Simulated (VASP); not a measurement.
# Nb2AlC (P6_3/mmc) in VASP: single point with r2SCAN

Aim: the single point of Nb2AlC with r2SCAN.

Everything below comes from runs of VASP 6.6.1. Logs are shortened: lines on timing, memory, paths and dates and some standing lists are left out, and cuts for length are marked.

## (1) The cell of the first run

The structure is hexagonal, space group P6_3/mmc (No. 194). The conventional cell has a = 3.123 Å, b = 3.123 Å, c = 13.938 Å, α = 90.00°, β = 90.00°, γ = 120.00°. Al (site symmetry -6m2) has 6 Nb at 2.87 Å and 6 Al at 3.12 Å and 6 C at 3.92 Å within 4.0 Å. Nb (site symmetry 3m) has 3 C at 2.19 Å and 3 Al at 2.87 Å within 2.9 Å. C (site symmetry -3m) has 6 Nb at 2.19 Å within 2.9 Å.

## (2) Single point, r2SCAN

Input file POSCAR:

```
Nb2AlC
1.0
    3.1225695200      0.0000000000      0.0000000000
   -1.5612847600      2.7042245300      0.0000000000
    0.0000000000      0.0000000000     13.9380655300
Al Nb C
2 4 2
Direct
    0.3333333282      0.6666666691      0.7500000002
    0.6666666686      0.3333333309      0.2499999998
    0.3333333282      0.6666666691      0.0897486001
    0.6666666686      0.3333333309      0.5897485998
    0.6666666686      0.3333333309      0.9102513999
    0.3333333282      0.6666666691      0.4102514002
    0.0000000000      0.0000000000      0.0000000000
    0.0000000000      0.0000000000      0.4999999996
```

Input file INCAR.step1:

```
SYSTEM = Nb2AlC
ALGO = Normal
EDIFF = 1E-5
ENCUT = 660
GGA = PE
GGA_COMPAT = .FALSE.
ISMEAR = 1
LASPH = .TRUE.
LCHARG = .FALSE.
LREAL = .FALSE.
LWAVE = .TRUE.
NBANDS = 43
NELM = 120
PREC = Accurate
SIGMA = 0.1
```

Input file INCAR.step2:

```
SYSTEM = Nb2AlC
ALGO = Normal
EDIFF = 1E-6
ENCUT = 660
GGA_COMPAT = .FALSE.
ISIF = 2
ISMEAR = 1
ISTART = 1
LASPH = .TRUE.
LCHARG = .FALSE.
LMIXTAU = .TRUE.
LREAL = .FALSE.
LWAVE = .FALSE.
METAGGA = R2SCAN
NBANDS = 43
NELM = 120
PREC = Accurate
SIGMA = 0.1
```

Input file KPOINTS:

```
k-points
0
G
  11 11 3
  0 0 0
```

Potentials or basis: VASP PAW PBE potentials, release 64 (Al, Nb_sv, C).

Launch:

```
$ cat potpaw_PBE.64/Al/POTCAR potpaw_PBE.64/Nb_sv/POTCAR potpaw_PBE.64/C/POTCAR > POTCAR
$ cp INCAR.step1 INCAR
$ mpirun -np 1 vasp_std > vasp.out
$ cp INCAR.step2 INCAR
$ mpirun -np 1 vasp_std > vasp.out
```

OUTCAR:

```text
SYSTEM = Nb2AlC
   EDIFF = 1E-6
   ENCUT = 660
   ISIF = 2
   ISMEAR = 1
   ISTART = 1
   LASPH = .TRUE.
   LREAL = .FALSE.
   METAGGA = R2SCAN
   NELM = 120
   PREC = Accurate

 ion  position               nearest neighbor table
   1  0.333  0.667  0.750-   5 2.87   5 2.87   4 2.87   4 2.87   5 2.87   4 2.87
   2  0.667  0.333  0.250-   3 2.87   3 2.87   6 2.87   6 2.87   3 2.87   6 2.87
   3  0.333  0.667  0.090-   7 2.19   7 2.19   7 2.19   2 2.87   2 2.87   2 2.87
   4  0.667  0.333  0.590-   8 2.19   8 2.19   8 2.19   1 2.87   1 2.87   1 2.87
   5  0.667  0.333  0.910-   7 2.19   7 2.19   7 2.19   1 2.87   1 2.87   1 2.87
   6  0.333  0.667  0.410-   8 2.19   8 2.19   8 2.19   2 2.87   2 2.87   2 2.87
   7  0.000  0.000  0.000-   3 2.19   5 2.19   5 2.19   3 2.19   5 2.19   3 2.19
   8  0.000  0.000  0.500-   6 2.19   4 2.19   6 2.19   4 2.19   6 2.19   4 2.19

  LATTYP: Found a hexagonal cell.
 ALAT       =     3.1225695200
 C/A-ratio  =     4.4636525915

  Lattice vectors:

 A1 = (   3.1225695200,   0.0000000000,   0.0000000000)
 A2 = (  -1.5612847600,   2.7042245300,   0.0000000000)
 A3 = (   0.0000000000,   0.0000000000,  13.9380655300)

Analysis of symmetry for initial positions (statically):
=====================================================================
 Subroutine PRICEL returns:
 Original cell was already a primitive cell.

 Routine SETGRP: Setting up the symmetry group for a
 hexagonal supercell.

 Subroutine GETGRP returns: Found 24 space group operations
 (whereof 12 operations were pure point group operations)
 out of a pool of 24 trial point group operations.

The static configuration has the point symmetry D_3d.
 The point group associated with its full space group is D_6h.

Analysis of symmetry for dynamics (positions and initial velocities):
=====================================================================
 Subroutine PRICEL returns:
 Original cell was already a primitive cell.

 Routine SETGRP: Setting up the symmetry group for a
 hexagonal supercell.

 Subroutine GETGRP returns: Found 24 space group operations
 (whereof 12 operations were pure point group operations)
 out of a pool of 24 trial point group operations.

The dynamic configuration has the point symmetry D_3d.
 The point group associated with its full space group is D_6h.

 Subroutine INISYM returns: Found 24 space group operations
 (whereof 12 operations are pure point group operations),
 and found     1 'primitive' translations

----------------------------------------------------------------------------------------

                                     Primitive cell

  volume of cell :     117.6948

  direct lattice vectors                    reciprocal lattice vectors
     3.122569520  0.000000000  0.000000000     0.320249075  0.184895890  0.000000000
    -1.561284760  2.704224530  0.000000000     0.000000000  0.369791779  0.000000000
     0.000000000  0.000000000 13.938065530     0.000000000  0.000000000  0.071745968

  length of vectors
     3.122569520  3.122569521 13.938065530     0.369791779  0.369791779  0.071745968

  position of ions in fractional coordinates (direct lattice)
     0.333333328  0.666666669  0.750000000
     0.666666669  0.333333331  0.250000000
     0.333333328  0.666666669  0.089748600
     0.666666669  0.333333331  0.589748600
     0.666666669  0.333333331  0.910251400
     0.333333328  0.666666669  0.410251400
     0.000000000  0.000000000  0.000000000
     0.000000000  0.000000000  0.500000000

  ion indices of the primitive-cell ions
   primitive index   ion index
                 1           1
                 2           2
                 3           3
                 4           4
                 5           5
                 6           6
                 7           7
                 8           8

----------------------------------------------------------------------------------------

 KPOINTS: k-points

Automatic generation of k-mesh.
 Grid dimensions read from file:
 generate k-points for:   11   11    3

 Generating k-lattice:

  Cartesian coordinates                     Fractional coordinates (reciprocal lattice)
     0.029113552  0.016808717  0.000000000     0.090909091 -0.000000000  0.000000000
     0.000000000  0.033617434  0.000000000     0.000000000  0.090909091  0.000000000
     0.000000000  0.000000000  0.023915323     0.000000000  0.000000000  0.333333333

  Length of vectors
     0.033617434  0.033617434  0.023915323

  Shift w.r.t. Gamma in fractional coordinates (k-lattice)
     0.000000000  0.000000000  0.000000000

 Subroutine IBZKPT returns following result:
 ===========================================

 Found     32 irreducible k-points:

 Following reciprocal coordinates:
            Coordinates               Weight
  0.000000  0.000000  0.000000      1.000000
  0.090909  0.000000  0.000000      6.000000
  0.181818  0.000000  0.000000      6.000000
  0.272727  0.000000  0.000000      6.000000
  0.363636 -0.000000  0.000000      6.000000
  0.454545  0.000000  0.000000      6.000000
[... 16 lines left out ...]
  0.090909  0.090909  0.333333     12.000000
  0.181818  0.090909  0.333333     24.000000
 [... further k-points ...]
   k-points           NKPTS =     32   k-points in BZ     NKDIM =     32   number of bands    NBANDS=     43
   number of dos      NEDOS =    301   number of ions     NIONS =      8
   total plane-waves  NPLWV =  94080
   dimension x,y,z NGX =    28 NGY =   28 NGZ =  120
   dimension x,y,z NGXF=    56 NGYF=   56 NGZF=  240
   ions per type =               2   4   2
   NGX,Y,Z   is equivalent  to a cutoff of  14.91, 14.91, 14.31 a.u.
   NGXF,Y,Z  is equivalent  to a cutoff of  29.81, 29.81, 28.63 a.u.
 SYSTEM =  Nb2AlC
   PREC   = accura    normal or accurate (medium, high low for compatibility)
   ISTART =      1    job   : 0-new  1-cont  2-samecut
   ICHARG =      0    charge: 1-file 2-atom 10-const
   ISPIN  =      1    spin polarized calculation?
   LNONCOLLINEAR =      F non collinear calculations
   LSORBIT =      F    spin-orbit coupling
   LASPH  =      T    aspherical Exc in radial PAW
   ENCUT  =  660.0 eV  48.51 Ry    6.96 a.u.   6.54  6.54 29.20*2*pi/ulx,y,z
   NELM   =    120;   NELMIN=  2; NELMDL=  0     # of ELM steps
   EDIFF  = 0.1E-05   stopping-criterion for ELM
   LREAL  =      F    real-space projection
   EDIFFG = 0.1E-04   stopping-criterion for IOM
   NSW    =      0    number of steps for IOM
   IBRION =     -1    ionic relax: 0-MD 1-quasi-New 2-CG
   NFREE  =      0    steps in history (QN), initial steepest desc. (CG)
   ISIF   =      2    stress and relaxation
   ISYM   =      2    0-nonsym 1-usesym 2-fastsym
   POTIM  = 0.5000    time-step for ionic-motion
   TEBEG  =    0.0;   TEEND  =   0.0 temperature during run
   PSTRESS=    0.0 pullay stress
   NELECT =      66.0000    total number of electrons
   NUPDOWN=      -1.0000    fix difference up-down
   EMIN   =  10.00;   EMAX   =-10.00  energy-range for DOS
   EFERMI =   0.00;   METHOD = LEGACY
   ISMEAR =     1;   SIGMA  =   0.10  broadening in eV -4-tet -1-fermi 0-gaus
   EFERMI_NEDOS =   21; number of points for ismear=-14 and -15
   IALGO  =     38    algorithm
   IMIX   =      4    mixing-type and parameters
     AMIX     =   0.40;   BMIX     =  1.00
     AMIX_MAG =   1.60;   BMIX_MAG =  1.00
  volume/ion in A,a.u.               =      14.71        99.28
  Fermi-wavevector in a.u.,A,eV,Ry     =   1.350010  2.551149 24.796989  1.822527
  Thomas-Fermi vector in A             =   2.477550
   LORBIT       =      0    0 simple, 1 ext, 2 COOP (PROOUT), +10 PAW based schemes
   METAGGA = R2SCAN    functional components
   LHFCALC =     F    Hartree Fock is set to
   AEXX    =    0.0000 exact exchange contribution
   IVDW    =     0    specifies the selected vdW correction
   LEPSILON=     F    determine dielectric tensor
   LRPA    =     F    only Hartree local field effects (RPA)
 non-spin polarized calculation
 Methfessel and Paxton  Order N= 1 SIGMA  =   0.10
  energy-cutoff  :      660.00
  volume of cell :      117.69
 maximum number of plane-waves:      4600
 NGX is ok and might be reduce to    28
   NGX = 13   NGY = 13   NGZ = 59

 number of electron      65.9999998 magnetization

 Free energy of the ion-electron system (eV)
  ---------------------------------------------------
  ext. energy  EPLUGINS =         0.00000000
  ---------------------------------------------------
  free energy    TOTEN  =      -137.54562279 eV

  energy without entropy =     -137.54872004  energy(sigma->0) =     -137.54665521

 E-fermi :  10.3107     XC(G=0): -12.8217

 val. band max:       10.2451384157   @ k =   0.0909   0.0000   0.0000
 cond. band min:      10.3328539700   @ k =   0.0909   0.0909   0.0000
 fundamental gap:      0.0877155544
 Fermi energy:        10.3106844374

 k-point     1 :       0.0000    0.0000    0.0000
  band No.  band energies     occupation
      1     -46.7606      2.00000
      2     -46.7604      2.00000
      3     -46.6813      2.00000
      4     -46.6811      2.00000
      5     -22.5026      2.00000
      6     -22.4945      2.00000
[... 35 lines left out ...]
     42      12.4975      0.00000
     43      13.3745      0.00000

 k-point     2 :       0.0909    0.0000    0.0000
  band No.  band energies     occupation
      1     -46.7524      2.00000
      2     -46.7522      2.00000
      3     -46.6759      2.00000
      4     -46.6757      2.00000
      5     -22.4870      2.00000
      6     -22.4793      2.00000
[... 35 lines left out ...]
     42      12.6801      0.00000
     43      13.9714      0.00000

 k-point     3 :       0.1818    0.0000    0.0000
  band No.  band energies     occupation
      1     -46.7300      2.00000
      2     -46.7298      2.00000
      3     -46.6616      2.00000
      4     -46.6615      2.00000
      5     -22.4479      2.00000
      6     -22.4413      2.00000
[... 919 lines left out ...]
      6     -22.4542      2.00000
[... 35 lines left out ...]
     42      12.8847      0.00000
     43      14.6506      0.00000

 k-point    24 :       0.1818    0.0909    0.3333
  band No.  band energies     occupation
      1     -46.7106      2.00000
      2     -46.7105      2.00000
      3     -46.6500      2.00000
      4     -46.6499      2.00000
      5     -22.4203      2.00000
      6     -22.4176      2.00000
[... 35 lines left out ...]
     42      13.3395      0.00000
     43      14.9288      0.00000

 [... further k-points ...]

------------------------ aborting loop because EDIFF is reached ----------------------------------------

  FORCE on cell =-STRESS in cart. coord.  units (eV):
  Direction    XX          YY          ZZ          XY          YZ          ZX
  --------------------------------------------------------------------------------------
  -------------------------------------------------------------------------------------
  Total       -2.2868031     -2.2868031     -1.6508919     -0.0000000      0.0000000      0.0000000
  in kB      -31.1302055    -31.1302055    -22.4735588     -0.0000000      0.0000000      0.0000000
  external PRESSURE =     -28.2446566 kB  Pullay stress =       0.0000000 kB

 VOLUME and BASIS-vectors are now :
 -----------------------------------------------------------------------------
  energy-cutoff  :      660.00
  volume of cell :      117.69
      direct lattice vectors                 reciprocal lattice vectors
     3.122569520  0.000000000  0.000000000     0.320249075  0.184895890  0.000000000
    -1.561284760  2.704224530  0.000000000     0.000000000  0.369791779  0.000000000
     0.000000000  0.000000000 13.938065530     0.000000000  0.000000000  0.071745968

 POSITION                                       TOTAL-FORCE (eV/Angst)
 -----------------------------------------------------------------------------------
     -0.00000      1.80282     10.45355        -0.000000     -0.000000      0.000000
      1.56128      0.90141      3.48452        -0.000000     -0.000000      0.000000
     -0.00000      1.80282      1.25092         0.000000      0.000000     -0.292865
      1.56128      0.90141      8.21995         0.000000      0.000000     -0.292865
      1.56128      0.90141     12.68714         0.000000     -0.000000      0.292865
     -0.00000      1.80282      5.71811        -0.000000     -0.000000      0.292865
      0.00000      0.00000      0.00000        -0.000000     -0.000000      0.000000
      0.00000      0.00000      6.96903        -0.000000     -0.000000      0.000000
 -----------------------------------------------------------------------------------
    total drift:                                0.000034      0.000000      0.000004

  FREE ENERGIE OF THE ION-ELECTRON SYSTEM (eV)
  ---------------------------------------------------
  free  energy   TOTEN  =      -137.5456227910 eV

  energy  without entropy=     -137.5487200425  energy(sigma->0) =     -137.54665521
```

Wall time 21 min (1 thread of Oxide Virtual Turin-like, shared host); peak memory 0.41 GiB.

What came out:

```
Free energy            : -137.5456 eV
Pressure               : -2.8 GPa
Largest force          : 0.293 eV/Å
Band gap on the k mesh : zero (bands 33 and 34 overlap by 2.01 eV)
```

Forces on the atoms (eV/Å):
```
Al   0.000  0.000  0.000
Al   0.000  0.000  0.000
Nb   0.000  0.000 -0.293
Nb   0.000  0.000 -0.293
Nb   0.000  0.000  0.293
Nb   0.000  0.000  0.293
C    0.000  0.000  0.000
C    0.000  0.000  0.000
```

Levels at points of the mesh, in eV from the Fermi level:
```csv
k point,band 29,band 30,band 31,band 32,band 33,band 34,band 35,band 36,band 37,band 38
"(0.00, 0.00, 0.00)",-1.59,-0.90,-0.29,-0.29,-0.26,-0.26,1.03,1.03,1.15,1.15
```

Caveat: the PAW data sets were made with another functional, which shifts forces and pressure a little.

The gap in the log of VASP goes by the Fermi energy; the results here count the filled bands.